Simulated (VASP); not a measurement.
# LiGa3 (Pm-3m) in VASP: a series of runs

Runs on LiGa3. Level: PBEsol. Tasks: single point, relaxation of cell and atoms.

Program: VASP 6.6.1. These are calculated values, not measurements. Logs are shortened: lines on timing, memory, paths and dates and some standing lists are left out, and cuts for length are marked.

## Step 1: The cell of the first run

Symmetry: Pm-3m, No. 221, cubic system. Conventional cell: a = 3.992 Å, b = 3.992 Å, c = 3.992 Å, α = 90.00°, β = 90.00°, γ = 90.00°. Within 3.7 Å of Li (site symmetry m-3m) lie 12 Ga at 2.82 Å. Within 3.7 Å of Ga (site symmetry 4/mmm) lie 4 Li at 2.82 Å and 8 Ga at 2.82 Å.

## Step 2: Single point, PBEsol

File INCAR:

```
SYSTEM = LiGa3
ALGO     = Normal         ! electronic algorithm
EDIFF    = 1E-7           ! SCF threshold, eV
ENCUT    = 520            ! plane-wave cutoff, eV
GGA      = PS             ! functional
ISIF     = 2              ! what is computed and relaxed
ISMEAR   = -1             ! smearing method
LASPH    = .TRUE.         ! aspherical terms in the spheres
LCHARG   = .FALSE.        ! write CHGCAR
LREAL    = .FALSE.        ! projectors in reciprocal space
LWAVE    = .FALSE.        ! write WAVECAR
NBANDS   = 29             ! bands
NELM     = 60             ! most SCF steps
PREC     = Accurate       ! precision mode
SIGMA    = 0.05           ! smearing width, eV
```

File KPOINTS:

```
k-points
0
G
  10 10 10
  0 0 0
```

File POSCAR:

```
LiGa3
1.0
    3.9924884973      0.0000000000      0.0000000000
    0.0000000000      3.9924884973      0.0000000000
    0.0000000000      0.0000000000      3.9924884973
Li Ga
1 3
Direct
    0.0000000000      0.0000000000      0.0000000000
    0.5000000000      0.0000000000      0.5000000000
    0.0000000000      0.5000000000      0.5000000000
    0.5000000000      0.5000000000      0.0000000000
```

Potentials or basis: VASP PAW PBE potentials, release 64 (Li_sv, Ga_d).

The run is started by

```
> cat potpaw_PBE.64/Li_sv/POTCAR potpaw_PBE.64/Ga_d/POTCAR > POTCAR
> mpirun -np 1 vasp_std > vasp.out
```

OUTCAR:

```text
SYSTEM = LiGa3
   EDIFF = 1E-7
   ENCUT = 520
   GGA = PS
   ISIF = 2
   ISMEAR = -1
   LASPH = .TRUE.
   LREAL = .FALSE.
   NELM = 60
   PREC = Accurate

 ion  position               nearest neighbor table
   1  0.000  0.000  0.000-
   2  0.500  0.000  0.500-   3 2.82   4 2.82   4 2.82   3 2.82   4 2.82   4 2.82   3 2.82   3 2.82

   3  0.000  0.500  0.500-   2 2.82   4 2.82   4 2.82   2 2.82   2 2.82   4 2.82   4 2.82   2 2.82

   4  0.500  0.500  0.000-   2 2.82   3 2.82   2 2.82   3 2.82   2 2.82   2 2.82   3 2.82   3 2.82

  LATTYP: Found a simple cubic cell.
 ALAT       =     3.9924884973

  Lattice vectors:

 A1 = (   3.9924884973,   0.0000000000,   0.0000000000)
 A2 = (   0.0000000000,   3.9924884973,   0.0000000000)
 A3 = (   0.0000000000,   0.0000000000,   3.9924884973)

Analysis of symmetry for initial positions (statically):
=====================================================================
 Subroutine PRICEL returns:
 Original cell was already a primitive cell.

 Routine SETGRP: Setting up the symmetry group for a
 simple cubic supercell.

 Subroutine GETGRP returns: Found 48 space group operations
 (whereof 48 operations were pure point group operations)
 out of a pool of 48 trial point group operations.

The static configuration has the point symmetry O_h .

Analysis of symmetry for dynamics (positions and initial velocities):
=====================================================================
 Subroutine PRICEL returns:
 Original cell was already a primitive cell.

 Routine SETGRP: Setting up the symmetry group for a
 simple cubic supercell.

 Subroutine GETGRP returns: Found 48 space group operations
 (whereof 48 operations were pure point group operations)
 out of a pool of 48 trial point group operations.

The dynamic configuration has the point symmetry O_h .

 Subroutine INISYM returns: Found 48 space group operations
 (whereof 48 operations are pure point group operations),
 and found     1 'primitive' translations

----------------------------------------------------------------------------------------

                                     Primitive cell

  volume of cell :      63.6401

  direct lattice vectors                    reciprocal lattice vectors
     3.992488497  0.000000000  0.000000000     0.250470352  0.000000000  0.000000000
     0.000000000  3.992488497  0.000000000     0.000000000  0.250470352  0.000000000
[... 82 lines left out ...]
   ICHARG =      2    charge: 1-file 2-atom 10-const
   ISPIN  =      1    spin polarized calculation?
   LNONCOLLINEAR =      F non collinear calculations
   LSORBIT =      F    spin-orbit coupling
   LASPH  =      T    aspherical Exc in radial PAW
   ENCUT  =  520.0 eV  38.22 Ry    6.18 a.u.   7.42  7.42  7.42*2*pi/ulx,y,z
   NELM   =     60;   NELMIN=  2; NELMDL= -5     # of ELM steps
   EDIFF  = 0.1E-06   stopping-criterion for ELM
   LREAL  =      F    real-space projection
   EDIFFG = 0.1E-05   stopping-criterion for IOM
   NSW    =      0    number of steps for IOM
   IBRION =     -1    ionic relax: 0-MD 1-quasi-New 2-CG
   NFREE  =      0    steps in history (QN), initial steepest desc. (CG)
   ISIF   =      2    stress and relaxation
   ISYM   =      2    0-nonsym 1-usesym 2-fastsym
   POTIM  = 0.5000    time-step for ionic-motion
   TEBEG  =    0.0;   TEEND  =   0.0 temperature during run
   PSTRESS=    0.0 pullay stress
   NELECT =      42.0000    total number of electrons
   NUPDOWN=      -1.0000    fix difference up-down
   EMIN   =  10.00;   EMAX   =-10.00  energy-range for DOS
   EFERMI =   0.00;   METHOD = LEGACY
   ISMEAR =    -1;   SIGMA  =   0.05  broadening in eV -4-tet -1-fermi 0-gaus
   EFERMI_NEDOS =   21; number of points for ismear=-14 and -15
   IALGO  =     38    algorithm
   IMIX   =      4    mixing-type and parameters
     AMIX     =   0.40;   BMIX     =  1.00
     AMIX_MAG =   1.60;   BMIX_MAG =  1.00
  volume/ion in A,a.u.               =      15.91       107.37
  Fermi-wavevector in a.u.,A,eV,Ry     =   1.425326  2.693476 27.640979  2.031555
  Thomas-Fermi vector in A             =   2.545722
   LORBIT       =      0    0 simple, 1 ext, 2 COOP (PROOUT), +10 PAW based schemes
   GGA     = PS    functional components
   LHFCALC =     F    Hartree Fock is set to
   AEXX    =    0.0000 exact exchange contribution
   IVDW    =     0    specifies the selected vdW correction
   LEPSILON=     F    determine dielectric tensor
   LRPA    =     F    only Hartree local field effects (RPA)
 non-spin polarized calculation
  energy-cutoff  :      520.00
  volume of cell :       63.64
 maximum number of plane-waves:      1743
 NGX is ok and might be reduce to    30
   NGX = 15   NGY = 15   NGZ = 15

 number of electron      41.9999968 magnetization

 Free energy of the ion-electron system (eV)
  ---------------------------------------------------
  ext. energy  EPLUGINS =         0.00000000
  ---------------------------------------------------
  free energy    TOTEN  =       -12.81758454 eV

  energy without entropy =      -12.80585911  energy(sigma->0) =      -12.81172183

 E-fermi :   5.6032     XC(G=0): -11.0064

 val. band max:        5.5519041465   @ k =   0.3000   0.1000   0.0000
 cond. band min:       5.6032926998   @ k =   0.5000   0.1000   0.0000
 fundamental gap:      0.0513885532
 Fermi energy:         5.6031946737

 k-point     1 :       0.0000    0.0000    0.0000
  band No.  band energies     occupation
      1     -40.1394      2.00000
      2      -9.5833      2.00000
      3      -9.5535      2.00000
      4      -9.5535      2.00000
      5      -9.5535      2.00000
      6      -9.4180      2.00000
[... 757 lines left out ...]
     28      12.4005      0.00000
     29      13.3507      0.00000

 [... further k-points ...]
[... 5 lines left out ...]
  --------------------------------------------------------------------------------------
  -------------------------------------------------------------------------------------
  Total        0.0088864      0.0088864      0.0088864     -0.0000000     -0.0000000     -0.0000000
  in kB        0.2237215      0.2237215      0.2237215     -0.0000000     -0.0000000     -0.0000000
  external PRESSURE =       0.2237215 kB  Pullay stress =       0.0000000 kB

 VOLUME and BASIS-vectors are now :
 -----------------------------------------------------------------------------
  energy-cutoff  :      520.00
  volume of cell :       63.64
      direct lattice vectors                 reciprocal lattice vectors
     3.992488497  0.000000000  0.000000000     0.250470352  0.000000000  0.000000000
     0.000000000  3.992488497  0.000000000     0.000000000  0.250470352  0.000000000
     0.000000000  0.000000000  3.992488497     0.000000000  0.000000000  0.250470352

 POSITION                                       TOTAL-FORCE (eV/Angst)
 -----------------------------------------------------------------------------------
      0.00000      0.00000      0.00000         0.000000      0.000000      0.000000
      1.99624      0.00000      1.99624         0.000000      0.000000      0.000000
      0.00000      1.99624      1.99624         0.000000      0.000000      0.000000
      1.99624      1.99624      0.00000         0.000000      0.000000      0.000000
 -----------------------------------------------------------------------------------
    total drift:                                0.000000      0.000000     -0.000000

  FREE ENERGIE OF THE ION-ELECTRON SYSTEM (eV)
  ---------------------------------------------------
  free  energy   TOTEN  =       -12.8175845426 eV

  energy  without entropy=      -12.8058591094  energy(sigma->0) =      -12.81172183
```

stdout:

```text
POSCAR found type information on POSCAR LiGa
 POSCAR found :  2 types and       4 ions
 scaLAPACK will be used
 -----------------------------------------------------------------------------
|                                                                             |
|                                                                             |
|     You enforced a specific xc type in the INCAR file but a different       |
|     I HOPE YOU KNOW WHAT YOU ARE DOING!                                     |
|                                                                             |
 -----------------------------------------------------------------------------

 LDA part: xc-table for (Slater+PW92), standard interpolation
 POSCAR, INCAR and KPOINTS ok, starting setup
 FFT: planning ... GRIDC
 FFT: planning ... GRID_SOFT
 FFT: planning ... GRID
 WAVECAR not read
 entering main loop
```

Wall time 46 s (1 thread of Intel Xeon Platinum 8559C (Emerald Rapids), shared host); peak memory 0.21 GiB.

Results:

```yaml
Free_energy: -12.8176 eV
Band_gap_on_the_k_mesh: zero (bands 21 and 22 overlap by 5.87 eV)
```

Caveat: the cutoff is under 1.25 times the usual one of these potentials, so pressure, stress and relaxed cells hold a basis-set (Pulay) error; the PAW data sets were made with another functional, which shifts forces and pressure a little.

## Step 3: Relaxation of cell and atoms, PBEsol

This run uses another cell than the first one, of 16.87 Å³/atom.

File INCAR:

```
PREC = Accurate ; ENCUT = 600
EDIFF = 1E-6 ; ISMEAR = -1
SIGMA = 0.05 ; LREAL = False
LASPH = True ; NELM = 80
ALGO = Normal ; ISIF = 3
LWAVE = False ; LCHARG = False
GGA = PS ; IBRION = 2
NSW = 80 ; EDIFFG = -0.01
```

File KPOINTS:

```
regular mesh
0
Gamma
  10 10 10
```

File POSCAR:

```
LiGa3
1.0
    4.0715480000      0.0000000000      0.0000000000
    0.0000000000      4.0715480000      0.0000000000
    0.0000000000      0.0000000000      4.0715480000
Li Ga
1 3
Direct
    0.0000000000      0.0000000000      0.0000000000
    0.5000000000      0.0000000000      0.5000000000
    0.0000000000      0.5000000000      0.5000000000
    0.5000000000      0.5000000000      0.0000000000
```

Potentials or basis: VASP PAW PBE potentials, release 64 (Li_sv, Ga_d).

The run is started by

```
> cat potpaw_PBE.64/Li_sv/POTCAR potpaw_PBE.64/Ga_d/POTCAR > POTCAR
> mpirun -np 1 vasp_std > vasp.out
```

OUTCAR:

```text
PREC = Accurate
   ENCUT = 600
   EDIFF = 1E-6
   ISMEAR = -1
   LREAL = False
   LASPH = True
   NELM = 80
   ISIF = 3
   GGA = PS
   IBRION = 2
   NSW = 80
   EDIFFG = -0.01

 ion  position               nearest neighbor table
   1  0.000  0.000  0.000-
   2  0.500  0.000  0.500-   3 2.88   4 2.88   4 2.88   3 2.88   4 2.88   4 2.88   3 2.88   3 2.88

   3  0.000  0.500  0.500-   2 2.88   4 2.88   4 2.88   2 2.88   2 2.88   4 2.88   4 2.88   2 2.88

   4  0.500  0.500  0.000-   2 2.88   3 2.88   2 2.88   3 2.88   2 2.88   2 2.88   3 2.88   3 2.88

  LATTYP: Found a simple cubic cell.
 ALAT       =     4.0715480000

  Lattice vectors:

 A1 = (   4.0715480000,   0.0000000000,   0.0000000000)
 A2 = (   0.0000000000,   4.0715480000,   0.0000000000)
 A3 = (   0.0000000000,   0.0000000000,   4.0715480000)

Analysis of symmetry for initial positions (statically):
=====================================================================
 Subroutine PRICEL returns:
 Original cell was already a primitive cell.

 Routine SETGRP: Setting up the symmetry group for a
 simple cubic supercell.

 Subroutine GETGRP returns: Found 48 space group operations
 (whereof 48 operations were pure point group operations)
 out of a pool of 48 trial point group operations.

The static configuration has the point symmetry O_h .

Analysis of symmetry for dynamics (positions and initial velocities):
=====================================================================
 Subroutine PRICEL returns:
 Original cell was already a primitive cell.

 Routine SETGRP: Setting up the symmetry group for a
 simple cubic supercell.

 Subroutine GETGRP returns: Found 48 space group operations
 (whereof 48 operations were pure point group operations)
 out of a pool of 48 trial point group operations.

The dynamic configuration has the point symmetry O_h .
[... 122 lines left out ...]
     AMIX     =   0.40;   BMIX     =  1.00
     AMIX_MAG =   1.60;   BMIX_MAG =  1.00
  volume/ion in A,a.u.               =      16.87       113.87
  Fermi-wavevector in a.u.,A,eV,Ry     =   1.397650  2.641175 26.577960  1.953425
  Thomas-Fermi vector in A             =   2.520885
   LORBIT       =      0    0 simple, 1 ext, 2 COOP (PROOUT), +10 PAW based schemes
   GGA     = PS    functional components
   LHFCALC =     F    Hartree Fock is set to
   AEXX    =    0.0000 exact exchange contribution
   IVDW    =     0    specifies the selected vdW correction
   LEPSILON=     F    determine dielectric tensor
   LRPA    =     F    only Hartree local field effects (RPA)
 conjugate gradient relaxation of ions
 non-spin polarized calculation
  energy-cutoff  :      600.00
  volume of cell :       67.50
 maximum number of plane-waves:      2301
 NGX is ok and might be reduce to    36
   NGX = 17   NGY = 17   NGZ = 17

--------------------------------------- Ionic step        1  -------------------------------------------

 number of electron      42.0000012 magnetization

 Free energy of the ion-electron system (eV)
  ---------------------------------------------------
  ext. energy  EPLUGINS =         0.00000000
  ---------------------------------------------------
  free energy    TOTEN  =       -12.78412951 eV

  energy without entropy =      -12.77085798  energy(sigma->0) =      -12.77749374

------------------------ aborting loop because EDIFF is reached ----------------------------------------

  FORCE on cell =-STRESS in cart. coord.  units (eV):
  Direction    XX          YY          ZZ          XY          YZ          ZX
  --------------------------------------------------------------------------------------
  -------------------------------------------------------------------------------------
  Total       -1.1672941     -1.1672941     -1.1672941      0.0000000      0.0000000     -0.0000000
  in kB      -27.7084469    -27.7084469    -27.7084469      0.0000000      0.0000000     -0.0000000
  external PRESSURE =     -27.7084469 kB  Pullay stress =       0.0000000 kB
[... 63 lines left out ...]
--------------------------------------- Ionic step        3  -------------------------------------------

 number of electron      41.9999988 magnetization

 Free energy of the ion-electron system (eV)
  ---------------------------------------------------
  ext. energy  EPLUGINS =         0.00000000
  ---------------------------------------------------
  free energy    TOTEN  =       -12.82032046 eV

  energy without entropy =      -12.80860948  energy(sigma->0) =      -12.81446497

 E-fermi :   5.6178     XC(G=0): -11.0143

 val. band max:        5.6160875432   @ k =   0.5000   0.1000   0.0000
 cond. band min:       5.6328763430   @ k =   0.3000   0.2000   0.2000
 fundamental gap:      0.0167887998
 Fermi energy:         5.6177577389

 k-point     1 :       0.0000    0.0000    0.0000
  band No.  band energies     occupation
      1     -40.1191      2.00000
      2      -9.5734      2.00000
      3      -9.5432      2.00000
      4      -9.5432      2.00000
      5      -9.5432      2.00000
      6      -9.4072      2.00000
[... 661 lines left out ...]
     24       8.2244      0.00000
     25      10.6954      0.00000

 [... further k-points ...]
[... 5 lines left out ...]
  --------------------------------------------------------------------------------------
  -------------------------------------------------------------------------------------
  Total        0.0224032      0.0224032      0.0224032      0.0000000     -0.0000000     -0.0000000
  in kB        0.5649164      0.5649164      0.5649164      0.0000000     -0.0000000     -0.0000000
  external PRESSURE =       0.5649164 kB  Pullay stress =       0.0000000 kB
[... 19 lines left out ...]
  FREE ENERGIE OF THE ION-ELECTRON SYSTEM (eV)
  ---------------------------------------------------
  free  energy   TOTEN  =       -12.8203204573 eV

  energy  without entropy=      -12.8086094760  energy(sigma->0) =      -12.81446497

 reached required accuracy - stopping structural energy minimisation
```

OSZICAR:

```text
N       E                     dE             d eps       ncg     rms          rms(c)
DAV:   1     0.249734882565E+03    0.24973E+03   -0.22799E+04  2824   0.325E+03
DAV:   2     0.121211973304E+02   -0.23761E+03   -0.23482E+03  2961   0.514E+02
[... 21 lines left out ...]
DAV:   1    -0.129636696385E+02   -0.14641E+00   -0.19537E+00  2986   0.201E+01    0.222E+00
DAV:   2    -0.128491107752E+02    0.11456E+00   -0.26182E-01  3395   0.786E+00    0.979E-01
DAV:   3    -0.128237731426E+02    0.25338E-01   -0.29302E-02  3340   0.237E+00    0.247E-01
DAV:   4    -0.128203099118E+02    0.34632E-02   -0.33639E-03  3225   0.832E-01    0.735E-03
DAV:   5    -0.128203193375E+02   -0.94256E-05   -0.83871E-05  4128   0.756E-02    0.364E-03
DAV:   6    -0.128203203560E+02   -0.10185E-05   -0.19688E-06  2574   0.117E-02    0.261E-03
DAV:   7    -0.128203204573E+02   -0.10132E-06   -0.11464E-06  1880   0.132E-02
   3 F= -.12820320E+02 E0= -.12814465E+02  d E =-.361909E-01
```

It took 1.9 min on 1 thread of Intel Xeon Platinum 8559C (Emerald Rapids), shared host; peak memory 0.26 GiB.

What came out:

```yaml
Free_energy: -12.8203 eV
Relaxed_volume: 15.88 Å³/atom
Relaxed_cell: a = 3.990 Å, b = 3.990 Å, c = 3.990 Å, α = 90.00°, β = 90.00°, γ = 90.00°
Space_group_after_relaxing_to_0.1_Å: Pm-3m (No. 221)
Energy_gained_by_relaxing: 9.0 meV/atom
Ionic_steps: 3
Pressure_after_relaxing: 0.1 GPa
Band_gap_on_the_k_mesh: zero (bands 21 and 22 overlap by 5.88 eV)
```

The path:
| step | energy change (eV) | largest force (eV/Å) | pressure (GPa) | volume (Å³) |
| --- | --- | --- | --- | --- |
| 1 | 0.0000 | 0.0000 | -2.77 | 67.50 |
| 2 | -0.0331 | 0.0000 | -0.93 | 64.69 |
| 3 | -0.0362 | 0.0000 | 0.06 | 63.54 |

Final structure:
```
Li Ga
1.0
     3.99036    0.00000    0.00000
     0.00000    3.99036    0.00000
     0.00000    0.00000    3.99036
Li Ga
1 3
Direct
  0.00000 0.00000 0.00000
  0.50000 0.00000 0.50000
  0.00000 0.50000 0.50000
  0.50000 0.50000 0.00000
```

Caveat: the cutoff is under 1.25 times the usual one of these potentials, so pressure, stress and relaxed cells hold a basis-set (Pulay) error; the PAW data sets were made with another functional, which shifts forces and pressure a little.

The gap in the log of VASP goes by the Fermi energy; the results here count the filled bands.